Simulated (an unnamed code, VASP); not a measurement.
# Al2O3 (liquid Al2O3 at 2400 K): VASP beside the unnamed code

One calculation is typed for both programs; each brings its own data sets. How far apart do they land? Of the first pair: The structure shown is the start of the unnamed-code relaxation below; VASP solves that cell, so the two are compared at the walk's first step.

Method: plane waves, with VASP 6.6.1 beside it; PBEsol, in the unnamed code.

## (1) The structure

The cell holds 135 atoms: 54 Al and 81 O. Its edges and angles: a = 11.608 Å, b = 11.608 Å, c = 11.608 Å, α = 90.0°, β = 90.0°, γ = 90.0°. As first built, before any earlier steps moved the atoms or strained the cell (in the runner's words): 135 atoms (54 Al, 81 O) placed at random at 2.92 g/cm^3, melted at 4500 K for 20 ps at fixed volume with the Morse and Coulomb pair potential with partial charges (Pedone, Malavasi, Menziani, Cormack and Segre, J. Phys. Chem. B 110, 11780 (2006)). Snapshot at the end of a hold of 20 ps at 2400 K and fixed volume. The density is a measured one.

## (2) the unnamed code: relaxation, PBEsol

The unnamed code runs on its default PAW (the set named soft_2) files.

The two programs are compared at the cell with which this relaxation starts, whose forces are those of its first step.

The input, input.yaml:

```yaml
crystal:
  lattice:
    - [11.6084, 0.0, 0.0]
    - [0.0, 11.6084, 0.0]
    - [0.0, 0.0, 11.6084]
  atoms:
    - { symbol: Al, position: [0.49206, 0.73836, 0.64875] }
    - { symbol: Al, position: [0.50308, 0.66782, 0.42222] }
    - { symbol: Al, position: [0.18017, 0.24431, 0.33566] }
    - { symbol: Al, position: [0.51847, 0.85022, 0.26179] }
    - { symbol: Al, position: [0.78477, 0.8803, 0.24176] }
    - { symbol: Al, position: [0.53637, 0.04576, 0.46982] }
    - { symbol: Al, position: [0.92405, 0.00051, 0.92866] }
    - { symbol: Al, position: [0.06626, 0.05125, 0.40239] }
    - { symbol: Al, position: [0.86837, 0.63555, 0.4298] }
    - { symbol: Al, position: [0.50258, 0.57018, 0.19068] }
    - { symbol: Al, position: [0.39664, 0.31637, 0.1597] }
    - { symbol: Al, position: [0.75268, 0.97381, 0.71822] }
    - { symbol: Al, position: [0.85744, 0.66446, 0.11195] }
    - { symbol: Al, position: [0.51606, 0.30245, 0.51145] }
    - { symbol: Al, position: [0.35058, 0.27039, 0.84132] }
    - { symbol: Al, position: [0.06139, 0.87266, 0.16046] }
    - { symbol: Al, position: [0.50646, 0.95869, 0.84195] }
    - { symbol: Al, position: [0.70969, 0.0543, 0.05157] }
    - { symbol: Al, position: [0.44541, 0.45367, 0.94246] }
    - { symbol: Al, position: [0.19617, 0.4624, 0.80473] }
    - { symbol: Al, position: [0.07722, 0.25585, 0.84034] }
    - { symbol: Al, position: [0.08591, 0.76918, 0.94274] }
    - { symbol: Al, position: [0.71951, 0.479, 0.85044] }
    - { symbol: Al, position: [0.34817, 0.79868, 0.11356] }
    - { symbol: Al, position: [0.69038, 0.82977, 0.48738] }
    - { symbol: Al, position: [0.76471, 0.34148, 0.41898] }
    - { symbol: Al, position: [0.4459, 0.70461, 0.87512] }
    - { symbol: Al, position: [0.00981, 0.78725, 0.53979] }
    - { symbol: Al, position: [0.15, 0.59445, 0.53307] }
    - { symbol: Al, position: [0.3407, 0.44696, 0.35996] }
[... 99 atom lines left out ...]
    - { symbol: O, position: [0.29236, 0.50158, 0.92155] }
    - { symbol: O, position: [0.13588, 0.96431, 0.23005] }
    - { symbol: O, position: [0.5049, 0.07875, 0.97658] }
    - { symbol: O, position: [0.36081, 0.94207, 0.15676] }
    - { symbol: O, position: [0.59609, 0.75972, 0.38715] }
    - { symbol: O, position: [0.06503, 0.94844, 0.98198] }
kpoints:
  mp_grid: { grid: [1, 1, 1] }
hamiltonian:
  xc: pbesol
scf:
  occupations: { method: fermi_dirac, width: 0.025 }
output:
  forces: true
relax:
  f_tol: 0.05
  max_steps: 200
```

Started as:

```console
$ dft run input.yaml --threads 4 --pin off --max-ram 8192MiB --backend cpu --events-out ev --progress --plain --runs-dir out
```

Numbers of over 12 decimals in the logs are rounded to 6 here.

Output:

```text
Engine: dft, x86_64-unknown-linux-gnu
Pseudopotentials: kind: paw
Pseudopotential: Al, paw, valence charge 3, recommended cutoff 420 eV (normal), Al.paw
Pseudopotential: O, paw, valence charge 6, recommended cutoff 420 eV (normal), O.paw
Functional definition: PBEsol
  exchange = pbesol_x
  correlation = pbesol_c
Crystal: 135 atoms, lattice volume = 1564.289 Å³
Basis set: ecut = 420 eV, 30647 PW (Γ), exchange–correlation on 160×160×160 points (8 copies of the dense FFT grid, shifted against one another)
Bands: 459, of which v1, the nominal top of the filled ones, is band 324 counted from 1 (323 counted from 0)
Symmetry: 1 space group operations
Space group: P1 (ITA 1), of the structure as read, at distance tolerance 1.2e-4 Å
k-points: 1
Non-local potential: Al, projectors of the file, l = 0: 2, l = 1: 2, l = 2: 1
Non-local potential: O, projectors of the file, l = 0: 2, l = 1: 2, l = 2: 1
PAW form: soft (Blöchl's): semilocal exchange-correlation on the pseudo side does not see the compensation charge
PAW frozen core: Al, regenerated for the run's functional, and the local potential with it (the file was generated under x = pbe(κ = 0.804, μ = 0.219515), c = pbe(β = 0.066725))
PAW frozen core: O, regenerated for the run's functional, and the local potential with it (the file was generated under x = pbe(κ = 0.804, μ = 0.219515), c = pbe(β = 0.066725))
PAW one-centre angular grid: Al, 110 points (default); XC on 64 Gauss nodes
PAW one-centre angular grid: O, 110 points (default); XC on 64 Gauss nodes
Initial density: superposition of atomic densities (neutral atoms: chi_scale 0, normalization atom), corrected by the library's trained network
Initial wavefunctions: pseudopotential atomic-orbital guess
Functional: x = pbesol(κ = 0.804, μ = 0.123457), c = pbesol(β = 0.046)
SCF iter   1: F=—  HF=-73874.274726 eV  |F-HF|=—  |Δ(HF+E_count)|=         —  Δρ=1.30e-2  dr2=2.22e0  ethr=1.77e-3  ⟨swp⟩=6.0  Hψ=2064  notcnv=0  defer=57
preconditioner: auto → Resta (q_TF=auto, 2.356 Å⁻¹)  ε∞=3.8  [insulator: Δε(μ)=1.121 eV  Ē_g=14.369 eV  σ=0.025 eV  W_gap=1.00  n_scr=340 (ndim 8)  ℏωp=23.9 eV  f_vac=0.045  D(μ)=0.00/eV (n_scr^D=0)  ε∞_Penn≈3.8]
SCF iter   2: F=—  HF=-73873.663288 eV  |F-HF|=—  |Δ(HF+E_count)|=   6.11e-1  Δρ=2.77e-3  dr2=1.04e-1  ethr=3.43e-4  ⟨swp⟩=2.0  Hψ=783  notcnv=0  defer=130
SCF iter   3: F=—  HF=-73873.651816 eV  |F-HF|=—  |Δ(HF+E_count)|=   1.15e-2  Δρ=1.25e-3  dr2=3.46e-2  ethr=1.61e-5  ⟨swp⟩=2.0  Hψ=596  notcnv=0  defer=130
SCF iter   4: F=—  HF=-73873.652057 eV  |F-HF|=—  |Δ(HF+E_count)|=   2.41e-4  Δρ=1.14e-3  dr2=1.88e-2  ethr=5.34e-6  ⟨swp⟩=2.0  Hψ=719  notcnv=0  defer=130
SCF iter   5: F=—  HF=-73873.648554 eV  |F-HF|=—  |Δ(HF+E_count)|=   3.50e-3  Δρ=2.03e-4  dr2=8.31e-4  ethr=2.90e-6  ⟨swp⟩=2.0  Hψ=611  notcnv=0  defer=130
SCF iter   6: F=—  HF=-73873.648725 eV  |F-HF|=—  |Δ(HF+E_count)|=   1.72e-4  Δρ=1.49e-4  dr2=3.15e-4  ethr=1.28e-7  ⟨swp⟩=2.0  Hψ=653  notcnv=0  defer=130
SCF iter   7: F=-73873.648730 eV  HF=-73873.648713 eV  |F-HF|=1.72e-5  |Δ(HF+E_count)|=   1.27e-5  Δρ=2.89e-5  dr2=1.49e-5  ethr=9.65e-9  ⟨swp⟩=2.0  Hψ=1395  notcnv=0
SCF 1 converged in 7 iterations: F = -73873.648730 eV  dr2 = 1.49e-5
  greatest PAW one-centre occupation: 0.873 electrons in one spin orbital (limit 2), on the O atom at site 119 (counted from 0), in its partial waves of l = 0
relax step   1: F+E_penalty+E_count = -73873.64872992 eV  Δ(F+E_penalty+E_count) = +0.000e0 eV  max|allowed force component| = 1.016e1 eV/Å  Δτ_max = 0.0000 Å  (7 SCF iters, dr2 threshold 6.25e-5 eV, accepted)
Initial density: handed on by an earlier stage of this run
Initial wavefunctions: those handed on with the density
iter 1 solved again at ethr=5.33e-4 eV; its pass at ethr=3.10e-3 eV (dr2=3.45e0 eV) is discarded
SCF iter   1: F=—  HF=-73897.770525 eV  |F-HF|=—  |Δ(HF+E_count)|=         —  Δρ=1.54e-2  dr2=3.47e0  ethr=5.33e-4  ⟨swp⟩=1.0  Hψ=1606  notcnv=0  defer=122
preconditioner: auto → Resta (q_TF=auto, 2.356 Å⁻¹)  ε∞=3.7  [insulator: Δε(μ)=2.027 eV  Ē_g=14.647 eV  σ=0.025 eV  W_gap=1.00  n_scr=340 (ndim 8)  ℏωp=23.9 eV  f_vac=0.047  D(μ)=0.00/eV (n_scr^D=0)  ε∞_Penn≈3.7]
SCF iter   2: F=—  HF=-73896.921283 eV  |F-HF|=—  |Δ(HF+E_count)|=   8.49e-1  Δρ=7.48e-3  dr2=8.72e-1  ethr=5.33e-4  ⟨swp⟩=3.0  Hψ=658  notcnv=0  defer=122
SCF iter   3: F=—  HF=-73896.719390 eV  |F-HF|=—  |Δ(HF+E_count)|=   2.02e-1  Δρ=4.18e-3  dr2=2.30e-1  ethr=1.35e-4  ⟨swp⟩=2.0  Hψ=581  notcnv=0  defer=130
SCF iter   4: F=—  HF=-73896.667736 eV  |F-HF|=—  |Δ(HF+E_count)|=   5.17e-2  Δρ=8.03e-4  dr2=1.10e-2  ethr=3.55e-5  ⟨swp⟩=2.0  Hψ=801  notcnv=0  defer=131
SCF iter   5: F=—  HF=-73896.667996 eV  |F-HF|=—  |Δ(HF+E_count)|=   2.60e-4  Δρ=6.26e-4  dr2=5.34e-3  ethr=1.69e-6  ⟨swp⟩=2.0  Hψ=616  notcnv=0  defer=131
[...]
- { symbol: Al, position: [0.130645, 0.565513, 0.555321] }
    - { symbol: Al, position: [0.313751, 0.443361, 0.389960] }
    - { symbol: Al, position: [0.245291, 0.809830, 0.478464] }
    - { symbol: Al, position: [0.813888, 0.074738, 0.455910] }
    - { symbol: Al, position: [0.192309, 0.059741, 0.598758] }
    - { symbol: Al, position: [0.359319, 0.063983, 0.049076] }
    - { symbol: Al, position: [0.289259, 0.034042, 0.264595] }
    - { symbol: Al, position: [0.177188, 0.626661, 0.293433] }
    - { symbol: Al, position: [0.708346, 0.833494, 0.947313] }
    - { symbol: Al, position: [0.309576, 0.858523, 0.730666] }
    - { symbol: Al, position: [0.898932, 0.747062, 0.793158] }
    - { symbol: Al, position: [0.930494, 0.478621, 0.186774] }
    - { symbol: Al, position: [0.161423, 0.00164449, 0.869835] }
    - { symbol: Al, position: [0.995684, 0.550114, 0.904786] }
    - { symbol: Al, position: [-0.015118, 0.265436, 0.543170] }
    - { symbol: Al, position: [0.664483, 0.526072, 0.561026] }
    - { symbol: Al, position: [0.259850, 0.602219, 0.00336362] }
    - { symbol: Al, position: [0.908014, 0.196639, 0.213937] }
    - { symbol: Al, position: [0.594353, 0.157109, 0.709480] }
    - { symbol: Al, position: [0.796993, 0.367316, 0.708350] }
    - { symbol: Al, position: [0.547527, 0.222537, -0.018863] }
    - { symbol: Al, position: [0.963430, 0.062458, 0.678255] }
    - { symbol: Al, position: [0.266796, 0.322738, 0.609825] }
    - { symbol: Al, position: [0.823429, 0.291087, 0.985273] }
    - { symbol: Al, position: [0.634774, 0.263571, 0.250526] }
    - { symbol: Al, position: [0.703433, 0.540670, 0.295972] }
    - { symbol: O, position: [0.180867, 0.458971, 0.655374] }
    - { symbol: O, position: [0.136388, 0.302450, 0.495758] }
    - { symbol: O, position: [0.108452, 0.039827, 0.733171] }
    - { symbol: O, position: [0.853396, 0.222285, 0.451154] }
    - { symbol: O, position: [0.832842, 0.016401, 0.596546] }
    - { symbol: O, position: [0.706389, 0.192555, 1.012199] }
    - { symbol: O, position: [0.274441, 0.084438, 0.925374] }
    - { symbol: O, position: [0.395225, 0.761382, 0.494440] }
    - { symbol: O, position: [0.234495, 0.766945, 0.321577] }
    - { symbol: O, position: [0.557570, 0.843545, 0.915446] }
    - { symbol: O, position: [0.884073, 0.014651, 0.801083] }
    - { symbol: O, position: [0.575584, 0.368533, 0.924511] }
    - { symbol: O, position: [0.090102, 0.880841, 0.457754] }
    - { symbol: O, position: [0.551758, 0.621496, 0.534962] }
    - { symbol: O, position: [0.631933, 0.834823, 0.606594] }
    - { symbol: O, position: [-0.00591519, 0.631221, 0.500511] }
    - { symbol: O, position: [-0.064334, 0.202344, 0.927028] }
    - { symbol: O, position: [0.536579, 0.574865, 0.891709] }
    - { symbol: O, position: [0.035030, 0.590537, 0.259683] }
    - { symbol: O, position: [0.750192, 0.165101, 0.236564] }
    - { symbol: O, position: [0.696706, 0.495658, 0.706495] }
    - { symbol: O, position: [0.704994, 0.388387, 0.296448] }
    - { symbol: O, position: [0.280767, 0.172395, 0.645973] }
    - { symbol: O, position: [0.422979, 0.464654, 0.110998] }
[...]
- { symbol: O, position: [0.955244, 0.769220, 0.941212] }
    - { symbol: O, position: [0.130621, 0.629564, 0.930395] }
    - { symbol: O, position: [0.299056, 0.486298, 0.916651] }
    - { symbol: O, position: [0.127768, 0.985913, 0.241318] }
    - { symbol: O, position: [0.507240, 0.062710, 1.006190] }
    - { symbol: O, position: [0.333422, 0.941591, 0.141958] }
    - { symbol: O, position: [0.579518, 0.800660, 0.375148] }
    - { symbol: O, position: [0.050156, 0.981494, 0.977285] }
```

The job ended after 3.9 min (4 threads of Intel Xeon Platinum 8259CL at 2.50GHz (Skylake/Cascade Lake), shared host; peak memory 2.1 GiB).

## (3) VASP: single point, PBEsol, start cell, pair 1

The same cell, functional, mesh and smearing now go to VASP, with its own data sets.

Lines of VASP's logs that name or quote its potential files are left out.

The input, INCAR:

```
SYSTEM = Al2O3
PREC = Accurate
ENCUT = 520
EDIFF = 1E-06
NELM = 120
ISMEAR = -1
SIGMA = 0.025
LREAL = Auto
ALGO = Normal
GGA = PS
NBANDS = 432
LORBIT = 11
LWAVE = .FALSE.
LCHARG = .FALSE.
ISIF = 2
LASPH = .TRUE.
GGA_COMPAT = .FALSE.
EFERMI = MIDGAP
NCORE = 4
```

The input, POSCAR:

```
Al2O3
1.0
   11.6084000000      0.0000000000      0.0000000000
    0.0000000000     11.6084000000      0.0000000000
    0.0000000000      0.0000000000     11.6084000000
Al O
54 81
Direct
    0.4920574756      0.7383618759      0.6487543503
    0.5030839737      0.6678181317      0.4222201165
    0.1801712553      0.2443058475      0.3356621068
    0.5184693842      0.8502205300      0.2617931842
    0.7847679267      0.8803021950      0.2417559698
    0.5363702147      0.0457599669      0.4698235760
    0.9240463802      0.0005082526      0.9286637263
    0.0662623617      0.0512473726      0.4023896489
    0.8683711795      0.6355483960      0.4298008339
    0.5025843355      0.5701819372      0.1906808863
    0.3966438097      0.3163743496      0.1597033183
    0.7526790944      0.9738120671      0.7182212880
    0.8574394404      0.6644584956      0.1119534130
    0.5160573378      0.3024533958      0.5114486062
    0.3505823369      0.2703904069      0.8413218015
    0.0613865821      0.8726611764      0.1604613900
    0.5064608387      0.9586937046      0.8419506564
    0.7096929809      0.0542968885      0.0515661073
    0.4454102202      0.4536714793      0.9424640777
    0.1961682919      0.4623979187      0.8047276110
    0.0772199442      0.2558492126      0.8403397540
    0.0859119258      0.7691757693      0.9427397402
    0.7195134558      0.4789979670      0.8504358913
    0.3481702905      0.7986802660      0.1135557010
    0.6903793804      0.8297698219      0.4873798284
    0.7647134833      0.3414768616      0.4189810827
    0.4459012439      0.7046104545      0.8751162951
    0.0098118604      0.7872488887      0.5397901520
    0.1500034458      0.5944488474      0.5330708797
    0.3407015609      0.4469608215      0.3599634747
[... 99 atom lines left out ...]
    0.2923572585      0.5015764446      0.9215481892
    0.1358757452      0.9643103270      0.2300489301
    0.5049016230      0.0787533166      0.9765773061
    0.3608076910      0.9420678130      0.1567571758
    0.5960942076      0.7597171014      0.3871506840
    0.0650304952      0.9484425071      0.9819785672
```

The input, KPOINTS:

```
Automatic mesh
0
Gamma
1 1 1
0 0 0
```

The projector-augmented-wave data sets are Al and O (PBE family, release 64).

Started as:

```console
$ mpirun -np 16 vasp_gam
```

Output:

```text
[banner, memory and clock lines left out]
running   16 mpi-ranks, on    1 nodes
[...]
|                                                                             |
|               ----> ADVICE to this user running VASP <----                  |
|                                                                             |
|     You enforced a specific xc type in the INCAR file but a different       |
|     [... a line on the potential file left out ...]
|     I HOPE YOU KNOW WHAT YOU ARE DOING!                                     |
|                                                                             |

 LDA part: xc-table for (Slater+PW92), standard interpolation
 POSCAR, INCAR and KPOINTS ok, starting setup
[...]
entering main loop
       N       E                     dE             d eps       ncg     rms          rms(c)
DAV:   1     0.540905831775E+04    0.54091E+04   -0.37478E+05   880   0.147E+03
DAV:   2    -0.607113919448E+03   -0.60162E+04   -0.57655E+04  1072   0.348E+02
DAV:   3    -0.111461036330E+04   -0.50750E+03   -0.50259E+03  1016   0.106E+02
DAV:   4    -0.112405905800E+04   -0.94487E+01   -0.94080E+01  1008   0.157E+01
[...]
DAV:  17    -0.970181908678E+03   -0.85727E-05   -0.60776E-05  1024   0.173E-02    0.116E-02
DAV:  18    -0.970181912188E+03   -0.35103E-05   -0.15866E-05   928   0.806E-03    0.805E-03
DAV:  19    -0.970181913091E+03   -0.90317E-06   -0.38020E-06   896   0.467E-03
   1 F= -.97018191E+03 E0= -.97018191E+03  d E =-.207931E-08
```

(Part 1 of 2 ends here.)

[Lines on the potential files, build, host, timing and source positions are cut from VASP's logs without a mark.]

[Logs are printed without paths, hosts, clocks, repeated set-up lines and the standing remarks that a program may print on its own settings, such as how far it seeks lower states.]

[Hosts, paths, dates, database ids (printed as entryN), source tags and the programs' standing remarks are cut or masked in the printed files.]

[VASP runs that did not converge can be left out without a line of their own.]
